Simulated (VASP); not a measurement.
# ThGeO4 (I4_1/amd) in VASP: single point with PBEsol

Aim: the single point of ThGeO4 with PBEsol.

Everything below comes from runs of VASP 6.6.1. Logs are shortened: lines on timing, memory, paths and dates and some standing lists are left out, and cuts for length are marked.

## (1) The cell of the first run

The structure is tetragonal, space group I4_1/amd (No. 141). Conventional cell: a = 7.237 Å, b = 7.237 Å, c = 6.530 Å, α = 90.00°, β = 90.00°, γ = 90.00°. Th (site symmetry -4m2) has 8 O at 2.34 to 2.48 Å within 3.1 Å. Within 2.3 Å of Ge (site symmetry -4m2) lie 4 O at 1.76 Å. Within 2.5 Å of O (site symmetry m) lie 1 Ge at 1.76 Å and 2 Th at 2.34 to 2.48 Å.

## (2) Single point, PBEsol

Contents of INCAR:

```
ALGO = Normal
EDIFF = 1E-6
ENCUT = 520
GGA = PS
ISIF = 2
ISMEAR = 0
LASPH = T
LCHARG = F
LREAL = F
LWAVE = F
NBANDS = 62
NELM = 100
PREC = Accurate
SIGMA = 0.02
```

Contents of KPOINTS:

```
k-points
0
Gamma
  8 8 8
```

Contents of POSCAR:

```
ThGeO4
1.0
   -3.6187294885      3.6187294885      3.2652292854
    3.6187294885     -3.6187294885      3.2652292854
    3.6187294885      3.6187294885     -3.2652292854
Th Ge O
2 2 8
Direct
    0.0000000000      0.0000000000      0.0000000000
    0.7500000000      0.2500000000      0.5000000000
    0.5000000000      0.5000000000      0.0000000000
    0.2500000000      0.7500000000      0.5000000000
    0.5035850903      0.3209641638      0.1826209265
    0.0709641638      0.3883432373      0.3173790735
    0.1383432373      0.3209641638      0.8173790735
    0.0709641638      0.7535850903      0.6826209265
    0.2464149097      0.9290358362      0.3173790735
    0.6790358362      0.4964149097      0.8173790735
    0.6116567627      0.9290358362      0.6826209265
    0.6790358362      0.8616567627      0.1826209265
```

Potentials or basis: VASP PAW PBE potentials, release 64 (Th, Ge_d, O).

Run with:

```sh
> cat potpaw_PBE.64/Th/POTCAR potpaw_PBE.64/Ge_d/POTCAR potpaw_PBE.64/O/POTCAR > POTCAR
> mpirun -np 1 vasp_std > vasp.out
```

OUTCAR:

```text
EDIFF = 1E-6
   ENCUT = 520
   GGA = PS
   ISIF = 2
   ISMEAR = 0
   LASPH = T
   LREAL = F
   NELM = 100
   PREC = Accurate

 ion  position               nearest neighbor table
   1  0.000  0.000  0.000-   8 2.34   9 2.34   6 2.34  11 2.34   5 2.48  10 2.48  12 2.48   7 2.48
                             3 3.27   3 3.27
   2  0.750  0.250  0.500-   5 2.34  10 2.34   7 2.34  12 2.34   8 2.48   9 2.48   6 2.48  11 2.48
                             4 3.27   4 3.27
   3  0.500  0.500  0.000-   5 1.76   7 1.76  10 1.76  12 1.76   1 3.27   1 3.27
   4  0.250  0.750  0.500-   6 1.76   8 1.76   9 1.76  11 1.76   2 3.27   2 3.27
   5  0.504  0.321  0.183-   3 1.76   2 2.34   1 2.48
   6  0.071  0.388  0.317-   4 1.76   1 2.34   2 2.48
   7  0.138  0.321  0.817-   3 1.76   2 2.34   1 2.48
   8  0.071  0.754  0.683-   4 1.76   1 2.34   2 2.48
   9  0.246  0.929  0.317-   4 1.76   1 2.34   2 2.48
  10  0.679  0.496  0.817-   3 1.76   2 2.34   1 2.48
  11  0.612  0.929  0.683-   4 1.76   1 2.34   2 2.48
  12  0.679  0.862  0.183-   3 1.76   2 2.34   1 2.48

  LATTYP: Found a body centered tetragonal cell.
 ALAT       =     7.2374589770
 C/A-ratio  =     0.9023137252

  Lattice vectors:

 A1 = (  -3.6187294885,   3.6187294885,   3.2652292854)
 A2 = (   3.6187294885,  -3.6187294885,   3.2652292854)
 A3 = (   3.6187294885,   3.6187294885,  -3.2652292854)

Analysis of symmetry for initial positions (statically):
=====================================================================
 Subroutine PRICEL returns:
 Original cell was already a primitive cell.

 Routine SETGRP: Setting up the symmetry group for a
 body centered tetragonal supercell.

 Subroutine GETGRP returns: Found 16 space group operations
 (whereof  8 operations were pure point group operations)
 out of a pool of 16 trial point group operations.

The static configuration has the point symmetry D_2d.
 The point group associated with its full space group is D_4h.

Analysis of symmetry for dynamics (positions and initial velocities):
=====================================================================
 Subroutine PRICEL returns:
 Original cell was already a primitive cell.

 Routine SETGRP: Setting up the symmetry group for a
 body centered tetragonal supercell.

 Subroutine GETGRP returns: Found 16 space group operations
 (whereof  8 operations were pure point group operations)
 out of a pool of 16 trial point group operations.

The dynamic configuration has the point symmetry D_2d.
 The point group associated with its full space group is D_4h.

 Subroutine INISYM returns: Found 16 space group operations
 (whereof  8 operations are pure point group operations),
 and found     1 'primitive' translations

----------------------------------------------------------------------------------------

                                     Primitive cell

  volume of cell :     171.0354

  direct lattice vectors                    reciprocal lattice vectors
    -3.618729489  3.618729489  3.265229285     0.000000000  0.138170041  0.153128603
     3.618729489 -3.618729489  3.265229285     0.138170041  0.000000000  0.153128603
     3.618729489  3.618729489 -3.265229285     0.138170041  0.138170041  0.000000000

  length of vectors
     6.070595400  6.070595400  6.070595400     0.206250647  0.206250647  0.195401945

  position of ions in fractional coordinates (direct lattice)
     0.000000000  0.000000000  0.000000000
     0.750000000  0.250000000  0.500000000
     0.500000000  0.500000000  0.000000000
     0.250000000  0.750000000  0.500000000
     0.503585090  0.320964164  0.182620927
     0.070964164  0.388343237  0.317379073
     0.138343237  0.320964164  0.817379073
     0.070964164  0.753585090  0.682620927
     0.246414910  0.929035836  0.317379073
     0.679035836  0.496414910  0.817379073
     0.611656763  0.929035836  0.682620927
     0.679035836  0.861656763  0.182620927

  ion indices of the primitive-cell ions
   primitive index   ion index
                 1           1
                 2           2
                 3           3
                 4           4
                 5           5
                 6           6
                 7           7
                 8           8
                 9           9
                10          10
                11          11
                12          12

----------------------------------------------------------------------------------------

 KPOINTS: k-points

Automatic generation of k-mesh.
 Grid dimensions read from file:
 generate k-points for:    8    8    8

 Generating k-lattice:

  Cartesian coordinates                     Fractional coordinates (reciprocal lattice)
     0.000000000  0.017271255  0.019141075     0.125000000  0.000000000 -0.000000000
     0.017271255  0.000000000  0.019141075     0.000000000  0.125000000 -0.000000000
     0.017271255  0.017271255  0.000000000     0.000000000  0.000000000  0.125000000

  Length of vectors
     0.025781331  0.025781331  0.024425243

  Shift w.r.t. Gamma in fractional coordinates (k-lattice)
     0.000000000  0.000000000  0.000000000

 Subroutine IBZKPT returns following result:
 ===========================================

 Found     59 irreducible k-points:

 Following reciprocal coordinates:
            Coordinates               Weight
  0.000000  0.000000  0.000000      1.000000
  0.125000  0.000000  0.000000      8.000000
  0.250000  0.000000  0.000000      8.000000
  0.375000  0.000000  0.000000      8.000000
  0.500000  0.000000  0.000000      4.000000
  0.125000  0.125000  0.000000      8.000000
[... 16 lines left out ...]
  0.250000  0.125000  0.125000     16.000000
  0.375000  0.125000  0.125000      8.000000
 [... further k-points ...]
   k-points           NKPTS =     59   k-points in BZ     NKDIM =     59   number of bands    NBANDS=     62
   number of dos      NEDOS =    301   number of ions     NIONS =     12
   total plane-waves  NPLWV = 110592
   dimension x,y,z NGX =    48 NGY =   48 NGZ =   48
   dimension x,y,z NGXF=    96 NGYF=   96 NGZF=   96
   ions per type =               2   2   8
   NGX,Y,Z   is equivalent  to a cutoff of  13.15, 13.15, 13.15 a.u.
   NGXF,Y,Z  is equivalent  to a cutoff of  26.29, 26.29, 26.29 a.u.
 SYSTEM =  unknown system
   PREC   = accura    normal or accurate (medium, high low for compatibility)
   ISTART =      0    job   : 0-new  1-cont  2-samecut
   ICHARG =      2    charge: 1-file 2-atom 10-const
   ISPIN  =      1    spin polarized calculation?
   LNONCOLLINEAR =      F non collinear calculations
   LSORBIT =      F    spin-orbit coupling
   LASPH  =      T    aspherical Exc in radial PAW
   ENCUT  =  520.0 eV  38.22 Ry    6.18 a.u.  11.29 11.29 11.29*2*pi/ulx,y,z
   NELM   =    100;   NELMIN=  2; NELMDL= -5     # of ELM steps
   EDIFF  = 0.1E-05   stopping-criterion for ELM
   LREAL  =      F    real-space projection
   EDIFFG = 0.1E-04   stopping-criterion for IOM
   NSW    =      0    number of steps for IOM
   IBRION =     -1    ionic relax: 0-MD 1-quasi-New 2-CG
   NFREE  =      0    steps in history (QN), initial steepest desc. (CG)
   ISIF   =      2    stress and relaxation
   ISYM   =      2    0-nonsym 1-usesym 2-fastsym
   POTIM  = 0.5000    time-step for ionic-motion
   TEBEG  =    0.0;   TEEND  =   0.0 temperature during run
   PSTRESS=    0.0 pullay stress
   NELECT =     100.0000    total number of electrons
   NUPDOWN=      -1.0000    fix difference up-down
   EMIN   =  10.00;   EMAX   =-10.00  energy-range for DOS
   EFERMI =   0.00;   METHOD = LEGACY
   ISMEAR =     0;   SIGMA  =   0.02  broadening in eV -4-tet -1-fermi 0-gaus
   EFERMI_NEDOS =   21; number of points for ismear=-14 and -15
   IALGO  =     38    algorithm
   IMIX   =      4    mixing-type and parameters
     AMIX     =   0.40;   BMIX     =  1.00
     AMIX_MAG =   1.60;   BMIX_MAG =  1.00
  volume/ion in A,a.u.               =      14.25        96.18
  Fermi-wavevector in a.u.,A,eV,Ry     =   1.368925  2.586892 25.496700  1.873955
  Thomas-Fermi vector in A             =   2.494846
   LORBIT       =      0    0 simple, 1 ext, 2 COOP (PROOUT), +10 PAW based schemes
   GGA     = PS    functional components
   LHFCALC =     F    Hartree Fock is set to
   AEXX    =    0.0000 exact exchange contribution
   IVDW    =     0    specifies the selected vdW correction
   LEPSILON=     F    determine dielectric tensor
   LRPA    =     F    only Hartree local field effects (RPA)
 non-spin polarized calculation
 Gauss-broadening in eV      SIGMA  =   0.02
  energy-cutoff  :      520.00
  volume of cell :      171.04
 maximum number of plane-waves:      4621
 NGX is ok and might be reduce to    48
   NGX = 23   NGY = 23   NGZ = 23

 number of electron     100.0000000 magnetization

 number of electron      99.9999990 magnetization

 Free energy of the ion-electron system (eV)
  ---------------------------------------------------
  ext. energy  EPLUGINS =         0.00000000
  ---------------------------------------------------
  free energy    TOTEN  =      -101.80138968 eV

  energy without entropy =     -101.80138968  energy(sigma->0) =     -101.80138968

 E-fermi :   2.8877     XC(G=0): -10.6285

 val. band max:        2.6989829444   @ k =   0.5000   0.5000   0.5000
 cond. band min:       6.6089507957   @ k =   0.0000   0.0000   0.0000
 fundamental gap:      3.9099678513
 Fermi energy:         2.8876908844

 k-point     1 :       0.0000    0.0000    0.0000
  band No.  band energies     occupation
      1     -33.7481      2.00000
      2     -33.6776      2.00000
      3     -20.4787      2.00000
      4     -20.4787      2.00000
      5     -20.4767      2.00000
      6     -20.4767      2.00000
[... 1549 lines left out ...]
     61       8.9121      0.00000
     62       8.9151      0.00000

 [... further k-points ...]

------------------------ aborting loop because EDIFF is reached ----------------------------------------

  FORCE on cell =-STRESS in cart. coord.  units (eV):
  Direction    XX          YY          ZZ          XY          YZ          ZX
  --------------------------------------------------------------------------------------
  -------------------------------------------------------------------------------------
  Total        0.0832535      0.0832535      0.2236325      0.0000000     -0.0000000      0.0000000
  in kB        0.7798792      0.7798792      2.0948817      0.0000000     -0.0000000      0.0000000
  external PRESSURE =       1.2182134 kB  Pullay stress =       0.0000000 kB

 VOLUME and BASIS-vectors are now :
 -----------------------------------------------------------------------------
  energy-cutoff  :      520.00
  volume of cell :      171.04
      direct lattice vectors                 reciprocal lattice vectors
    -3.618729489  3.618729489  3.265229285     0.000000000  0.138170041  0.153128603
     3.618729489 -3.618729489  3.265229285     0.138170041  0.000000000  0.153128603
     3.618729489  3.618729489 -3.265229285     0.138170041  0.138170041  0.000000000

 POSITION                                       TOTAL-FORCE (eV/Angst)
 -----------------------------------------------------------------------------------
      0.00000      0.00000      0.00000        -0.000000      0.000000     -0.000000
     -0.00000      3.61873      1.63261        -0.000000      0.000000     -0.000000
      0.00000      0.00000      3.26523        -0.000000      0.000000     -0.000000
      3.61873     -0.00000      1.63261        -0.000000      0.000000     -0.000000
      0.00000      1.32171      2.09604        -0.000000     -0.016171      0.020550
      2.29702     -0.00000      0.46343         0.016171      0.000000      0.020550
      3.61873      2.29702     -1.16919         0.000000      0.016171      0.020550
      4.94044      0.00000      0.46343        -0.016171      0.000000      0.020550
      3.61873     -1.32171      2.80180        -0.000000      0.016171     -0.020550
      2.29702      3.61873      1.16919         0.016171      0.000000     -0.020550
      3.61873      1.32171      2.80180        -0.000000     -0.016171     -0.020550
      1.32171      0.00000      4.43442        -0.016171     -0.000000     -0.020550
 -----------------------------------------------------------------------------------
    total drift:                                0.000000      0.000000     -0.000000

  FREE ENERGIE OF THE ION-ELECTRON SYSTEM (eV)
  ---------------------------------------------------
  free  energy   TOTEN  =      -101.8013896822 eV

  energy  without entropy=     -101.8013896822  energy(sigma->0) =     -101.80138968
```

It took 16 min on 1 thread of Intel Xeon Platinum 8259CL at 2.50GHz (Skylake/Cascade Lake), shared host; peak memory 0.69 GiB.

What came out:

```yaml
Free_energy: -101.8014 eV
Pressure: 0.1 GPa
Largest_force: 0.026 eV/Å
Band_gap_on_the_k_mesh: 3.91 eV (least direct gap 4.08 eV)
```

Forces in eV/Å, atoms in the order of the input:
```
Th   0.000  0.000  0.000
Th   0.000  0.000  0.000
Ge   0.000  0.000  0.000
Ge   0.000  0.000  0.000
O    0.000 -0.016  0.021
O    0.016  0.000  0.021
O    0.000  0.016  0.021
O   -0.016  0.000  0.021
O    0.000  0.016 -0.021
O    0.016  0.000 -0.021
O    0.000 -0.016 -0.021
O   -0.016  0.000 -0.021
```

Stress tensor (GPa, compression positive):
```
0.08 0.00 0.00
0.00 0.08 0.00
0.00 0.00 0.21
```

Caveat: the PAW data sets were made with another functional, which shifts forces and pressure a little; spin-orbit coupling is left out, which moves the levels of the heavy elements.
